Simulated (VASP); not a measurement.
# Pt3Pb (Pm-3m) in VASP: settings compared

Pt3Pb is run at these levels: PBEsol+D3(BJ), LDA, PBEsol; tasks: single point, relaxation of cell and atoms.

Everything below comes from runs of VASP 6.6.1. Logs are shortened: lines on timing, memory, paths and dates and some standing lists are left out, and cuts for length are marked.

### Step 1. The cell of the first run

Symmetry: Pm-3m, No. 221, cubic system. The conventional cell has a = 4.023 Å, b = 4.023 Å, c = 4.023 Å, α = 90.00°, β = 90.00°, γ = 90.00°. Pt (site symmetry 4/mmm) has 8 Pt at 2.84 Å and 4 Pb at 2.84 Å within 3.7 Å. Within 3.7 Å of Pb (site symmetry m-3m) lie 12 Pt at 2.84 Å.

### Step 2. Single point, PBEsol+D3(BJ)

File INCAR:

```
SYSTEM = Pt3Pb
ALGO = Normal
EDIFF = 1E-7
ENCUT = 520
GGA = PS
ISIF = 2
ISMEAR = -1
IVDW = 12
LASPH = .TRUE.
LCHARG = .FALSE.
LREAL = .FALSE.
LWAVE = .FALSE.
NBANDS = 30
NELM = 100
PREC = Accurate
SIGMA = 0.05
```

File KPOINTS:

```
k-points
0
G
  5 5 5
  0 0 0
```

File POSCAR:

```
Pt3Pb
1.0
    4.0227202697      0.0000000000      0.0000000000
    0.0000000000      4.0227202697      0.0000000000
    0.0000000000      0.0000000000      4.0227202697
Pt Pb
3 1
Direct
    0.0000000000      0.5000000000      0.5000000000
    0.5000000000      0.0000000000      0.5000000000
    0.5000000000      0.5000000000      0.0000000000
    0.0000000000      0.0000000000      0.0000000000
```

Potentials or basis: VASP PAW PBE potentials, release 64 (Pt, Pb_d).

Command:

```
$ cat potpaw_PBE.64/Pt/POTCAR potpaw_PBE.64/Pb_d/POTCAR > POTCAR
$ mpirun -np 1 vasp_std > vasp.out
```

OUTCAR:

```text
SYSTEM = Pt3Pb
   EDIFF = 1E-7
   ENCUT = 520
   GGA = PS
   ISIF = 2
   ISMEAR = -1
   IVDW = 12
   LASPH = .TRUE.
   LREAL = .FALSE.
   NELM = 100
   PREC = Accurate
 IVDW          = 12

 ion  position               nearest neighbor table
   1  0.000  0.500  0.500-   2 2.84   3 2.84   4 2.84   3 2.84   4 2.84   2 2.84   4 2.84   4 2.84
                             2 2.84   3 2.84   3 2.84   2 2.84
   2  0.500  0.000  0.500-   1 2.84   3 2.84   4 2.84   3 2.84   4 2.84   1 2.84   3 2.84   3 2.84
                             1 2.84   4 2.84   4 2.84   1 2.84
   3  0.500  0.500  0.000-   1 2.84   2 2.84   4 2.84   1 2.84   2 2.84   2 2.84   4 2.84   2 2.84
                             1 2.84   4 2.84   1 2.84   4 2.84
   4  0.000  0.000  0.000-   1 2.84   2 2.84   3 2.84   1 2.84   2 2.84   1 2.84   3 2.84   1 2.84
                             2 2.84   3 2.84   2 2.84   3 2.84

  LATTYP: Found a simple cubic cell.
 ALAT       =     4.0227202697

  Lattice vectors:

 A1 = (   4.0227202697,   0.0000000000,   0.0000000000)
 A2 = (   0.0000000000,   4.0227202697,   0.0000000000)
 A3 = (   0.0000000000,   0.0000000000,   4.0227202697)

Analysis of symmetry for initial positions (statically):
=====================================================================
 Subroutine PRICEL returns:
 Original cell was already a primitive cell.

 Routine SETGRP: Setting up the symmetry group for a
 simple cubic supercell.

 Subroutine GETGRP returns: Found 48 space group operations
 (whereof 48 operations were pure point group operations)
 out of a pool of 48 trial point group operations.

The static configuration has the point symmetry O_h .

Analysis of symmetry for dynamics (positions and initial velocities):
=====================================================================
 Subroutine PRICEL returns:
 Original cell was already a primitive cell.

 Routine SETGRP: Setting up the symmetry group for a
 simple cubic supercell.

 Subroutine GETGRP returns: Found 48 space group operations
 (whereof 48 operations were pure point group operations)
 out of a pool of 48 trial point group operations.

The dynamic configuration has the point symmetry O_h .

 Subroutine INISYM returns: Found 48 space group operations
 (whereof 48 operations are pure point group operations),
 and found     1 'primitive' translations

----------------------------------------------------------------------------------------

                                     Primitive cell

  volume of cell :      65.0968

  direct lattice vectors                    reciprocal lattice vectors
     4.022720270  0.000000000  0.000000000     0.248588003  0.000000000  0.000000000
     0.000000000  4.022720270  0.000000000     0.000000000  0.248588003  0.000000000
     0.000000000  0.000000000  4.022720270     0.000000000  0.000000000  0.248588003

  length of vectors
     4.022720270  4.022720270  4.022720270     0.248588003  0.248588003  0.248588003

  position of ions in fractional coordinates (direct lattice)
     0.000000000  0.500000000  0.500000000
     0.500000000  0.000000000  0.500000000
     0.500000000  0.500000000  0.000000000
     0.000000000  0.000000000  0.000000000

  ion indices of the primitive-cell ions
   primitive index   ion index
                 1           1
                 2           2
                 3           3
                 4           4

----------------------------------------------------------------------------------------

 KPOINTS: k-points

Automatic generation of k-mesh.
 Grid dimensions read from file:
 generate k-points for:    5    5    5

 Generating k-lattice:

  Cartesian coordinates                     Fractional coordinates (reciprocal lattice)
     0.049717601  0.000000000  0.000000000     0.200000000  0.000000000  0.000000000
     0.000000000  0.049717601  0.000000000     0.000000000  0.200000000  0.000000000
     0.000000000  0.000000000  0.049717601     0.000000000  0.000000000  0.200000000

  Length of vectors
     0.049717601  0.049717601  0.049717601

  Shift w.r.t. Gamma in fractional coordinates (k-lattice)
     0.000000000  0.000000000  0.000000000

 Subroutine IBZKPT returns following result:
 ===========================================

 Found     10 irreducible k-points:

 Following reciprocal coordinates:
            Coordinates               Weight
  0.000000  0.000000  0.000000      1.000000
  0.200000  0.000000  0.000000      6.000000
  0.400000  0.000000  0.000000      6.000000
  0.200000  0.200000  0.000000     12.000000
  0.400000  0.200000  0.000000     24.000000
  0.400000  0.400000  0.000000     12.000000
  0.200000  0.200000  0.200000      8.000000
  0.400000  0.200000  0.200000     24.000000
  0.400000  0.400000  0.200000     24.000000
  0.400000  0.400000  0.400000      8.000000
   k-points           NKPTS =     10   k-points in BZ     NKDIM =     10   number of bands    NBANDS=     30
   number of dos      NEDOS =    301   number of ions     NIONS =      4
   total plane-waves  NPLWV =  27000
   dimension x,y,z NGX =    30 NGY =   30 NGZ =   30
   dimension x,y,z NGXF=    60 NGYF=   60 NGZF=   60
   ions per type =               3   1
   NGX,Y,Z   is equivalent  to a cutoff of  12.40, 12.40, 12.40 a.u.
   NGXF,Y,Z  is equivalent  to a cutoff of  24.80, 24.80, 24.80 a.u.
 SYSTEM =  Pt3Pb
   PREC   = accura    normal or accurate (medium, high low for compatibility)
   ISTART =      0    job   : 0-new  1-cont  2-samecut
   ICHARG =      2    charge: 1-file 2-atom 10-const
   ISPIN  =      1    spin polarized calculation?
   LNONCOLLINEAR =      F non collinear calculations
   LSORBIT =      F    spin-orbit coupling
   LASPH  =      T    aspherical Exc in radial PAW
   ENCUT  =  520.0 eV  38.22 Ry    6.18 a.u.   7.48  7.48  7.48*2*pi/ulx,y,z
   NELM   =    100;   NELMIN=  2; NELMDL= -5     # of ELM steps
   EDIFF  = 0.1E-06   stopping-criterion for ELM
   LREAL  =      F    real-space projection
   EDIFFG = 0.1E-05   stopping-criterion for IOM
   NSW    =      0    number of steps for IOM
   IBRION =     -1    ionic relax: 0-MD 1-quasi-New 2-CG
   NFREE  =      0    steps in history (QN), initial steepest desc. (CG)
   ISIF   =      2    stress and relaxation
   ISYM   =      2    0-nonsym 1-usesym 2-fastsym
   POTIM  = 0.5000    time-step for ionic-motion
   TEBEG  =    0.0;   TEEND  =   0.0 temperature during run
   PSTRESS=    0.0 pullay stress
   NELECT =      44.0000    total number of electrons
   NUPDOWN=      -1.0000    fix difference up-down
   EMIN   =  10.00;   EMAX   =-10.00  energy-range for DOS
   EFERMI =   0.00;   METHOD = LEGACY
   ISMEAR =    -1;   SIGMA  =   0.05  broadening in eV -4-tet -1-fermi 0-gaus
   EFERMI_NEDOS =   21; number of points for ismear=-14 and -15
   IALGO  =     38    algorithm
   IMIX   =      4    mixing-type and parameters
     AMIX     =   0.40;   BMIX     =  1.00
     AMIX_MAG =   1.60;   BMIX_MAG =  1.00
  volume/ion in A,a.u.               =      16.27       109.82
  Fermi-wavevector in a.u.,A,eV,Ry     =   1.436721  2.715010 28.084715  2.064168
  Thomas-Fermi vector in A             =   2.555878
   LORBIT       =      0    0 simple, 1 ext, 2 COOP (PROOUT), +10 PAW based schemes
   GGA     = PS    functional components
   LHFCALC =     F    Hartree Fock is set to
   AEXX    =    0.0000 exact exchange contribution
   IVDW    =    12    specifies the selected vdW correction
   LEPSILON=     F    determine dielectric tensor
   LRPA    =     F    only Hartree local field effects (RPA)
 non-spin polarized calculation
  energy-cutoff  :      520.00
  volume of cell :       65.10
 maximum number of plane-waves:      1767
 NGX is ok and might be reduce to    30
   NGX = 15   NGY = 15   NGZ = 15

 number of electron      44.0000014 magnetization

 Free energy of the ion-electron system (eV)
  ---------------------------------------------------
  ext. energy  EPLUGINS =         0.00000000
  ---------------------------------------------------
  free energy    TOTEN  =       -25.16251328 eV

  energy without entropy =      -25.15096936  energy(sigma->0) =      -25.15674132

 E-fermi :  11.6312     XC(G=0): -13.2931

 val. band max:       11.5714742450   @ k =   0.4000   0.4000   0.4000
 cond. band min:      11.7549661529   @ k =   0.0000   0.0000   0.0000
 fundamental gap:      0.1834919079
 Fermi energy:        11.6312320608

 k-point     1 :       0.0000    0.0000    0.0000
  band No.  band energies     occupation
      1      -5.7167      2.00000
      2      -5.7167      2.00000
      3      -5.6541      2.00000
      4      -5.6541      2.00000
      5      -5.6541      2.00000
      6      -1.0780      2.00000
[... 22 lines left out ...]
     29      19.5467      0.00000
     30      19.5467      0.00000

 k-point     2 :       0.2000    0.0000    0.0000
  band No.  band energies     occupation
      1      -5.6976      2.00000
      2      -5.6706      2.00000
      3      -5.6500      2.00000
      4      -5.6370      2.00000
      5      -5.6370      2.00000
      6      -0.6514      2.00000
[... 22 lines left out ...]
     29      19.5015      0.00000
     30      20.3797      0.00000

 k-point     3 :       0.4000    0.0000    0.0000
  band No.  band energies     occupation
      1      -5.6667      2.00000
      2      -5.6433      2.00000
      3      -5.6088      2.00000
      4      -5.6088      2.00000
      5      -5.5960      2.00000
      6       0.4253      2.00000
[... 22 lines left out ...]
     29      19.6374      0.00000
     30      20.2064      0.00000

 k-point     4 :       0.2000    0.2000    0.0000
  band No.  band energies     occupation
      1      -5.6781      2.00000
      2      -5.6391      2.00000
      3      -5.6364      2.00000
      4      -5.6319      2.00000
      5      -5.6293      2.00000
      6      -0.2523      2.00000
[... 22 lines left out ...]
     29      20.2650      0.00000
     30      20.5730      0.00000

 k-point     5 :       0.4000    0.2000    0.0000
  band No.  band energies     occupation
      1      -5.6508      2.00000
      2      -5.6298      2.00000
      3      -5.6288      2.00000
      4      -5.6083      2.00000
      5      -5.5716      2.00000
      6       0.7128      2.00000
[... 22 lines left out ...]
     29      20.7148      0.00000
     30      21.8478      0.00000

 k-point     6 :       0.4000    0.4000    0.0000
  band No.  band energies     occupation
      1      -5.6804      2.00000
      2      -5.6180      2.00000
      3      -5.6084      2.00000
      4      -5.6067      2.00000
      5      -5.5185      2.00000
      6       1.3418      2.00000
[... 22 lines left out ...]
     29      20.7403      0.00000
     30      20.8508      0.00000

 k-point     7 :       0.2000    0.2000    0.2000
  band No.  band energies     occupation
      1      -5.6561      2.00000
      2      -5.6561      2.00000
      3      -5.6324      2.00000
      4      -5.6103      2.00000
      5      -5.6103      2.00000
      6       0.1102      2.00000
[... 22 lines left out ...]
     29      20.5816      0.00000
     30      20.5816      0.00000

 k-point     8 :       0.4000    0.2000    0.2000
  band No.  band energies     occupation
      1      -5.6450      2.00000
      2      -5.6411      2.00000
      3      -5.6344      2.00000
      4      -5.6072      2.00000
      5      -5.5564      2.00000
      6       0.9228      2.00000
[... 22 lines left out ...]
     29      21.2843      0.00000
     30      21.7129      0.00000

 k-point     9 :       0.4000    0.4000    0.2000
  band No.  band energies     occupation
      1      -5.6841      2.00000
      2      -5.6419      2.00000
      3      -5.6401      2.00000
      4      -5.5851      2.00000
      5      -5.5230      2.00000
      6       1.2948      2.00000
[... 22 lines left out ...]
     29      21.0376      0.00000
     30      23.4199      0.00000

 k-point    10 :       0.4000    0.4000    0.4000
  band No.  band energies     occupation
      1      -5.6909      2.00000
      2      -5.6909      2.00000
      3      -5.6890      2.00000
      4      -5.5345      2.00000
      5      -5.5345      2.00000
      6       1.1884      2.00000
[... 22 lines left out ...]
     29      23.8360      0.00000
     30      23.8522      0.00000

------------------------ aborting loop because EDIFF is reached ----------------------------------------

 Edisp (eV)   -2.91134

 E8    (eV) :    -2.0291

  FORCE on cell =-STRESS in cart. coord.  units (eV):
  Direction    XX          YY          ZZ          XY          YZ          ZX
  --------------------------------------------------------------------------------------
  -------------------------------------------------------------------------------------
  Total      -0.01868    -0.01868    -0.01868    -0.00000     0.00000     0.00000
  in kB      -0.45984    -0.45984    -0.45984    -0.00000     0.00000     0.00000
  external pressure =       -0.46 kB  Pullay stress =        0.00 kB

 VOLUME and BASIS-vectors are now :
 -----------------------------------------------------------------------------
  energy-cutoff  :      520.00
  volume of cell :       65.10
      direct lattice vectors                 reciprocal lattice vectors
     4.022720270  0.000000000  0.000000000     0.248588003  0.000000000  0.000000000
     0.000000000  4.022720270  0.000000000     0.000000000  0.248588003  0.000000000
     0.000000000  0.000000000  4.022720270     0.000000000  0.000000000  0.248588003

 POSITION                                       TOTAL-FORCE (eV/Angst)
 -----------------------------------------------------------------------------------
      0.00000      2.01136      2.01136         0.000000      0.000000      0.000000
      2.01136      0.00000      2.01136         0.000000      0.000000      0.000000
      2.01136      2.01136      0.00000         0.000000      0.000000      0.000000
      0.00000      0.00000      0.00000         0.000000      0.000000      0.000000
 -----------------------------------------------------------------------------------
    total drift:                                0.000000      0.000000     -0.000000

  FREE ENERGIE OF THE ION-ELECTRON SYSTEM (eV)
  ---------------------------------------------------
  free  energy   TOTEN  =       -28.0738526241 eV

  energy  without entropy=      -28.0623087050  energy(sigma->0) =      -28.06808066
```

Run time: 14 s. Hardware: 1 thread of Intel Xeon Platinum 8375C at 2.90GHz (Ice Lake), shared host; peak memory 0.18 GiB.

Results:

| Property | Result |
| --- | --- |
| Free energy | -28.0739 eV |
| Pressure | 0.0 GPa |
| Band gap on the k mesh | zero (bands 22 and 23 overlap by 0.19 eV) |
| Dispersion energy per atom | -0.728 eV |

Caveat: the PAW data sets were made with another functional, which shifts forces and pressure a little; spin-orbit coupling is left out, which moves the levels of the heavy elements.

(Part 1 of 2 ends here.)

The gap in the log of VASP goes by the Fermi energy; the results here count the filled bands.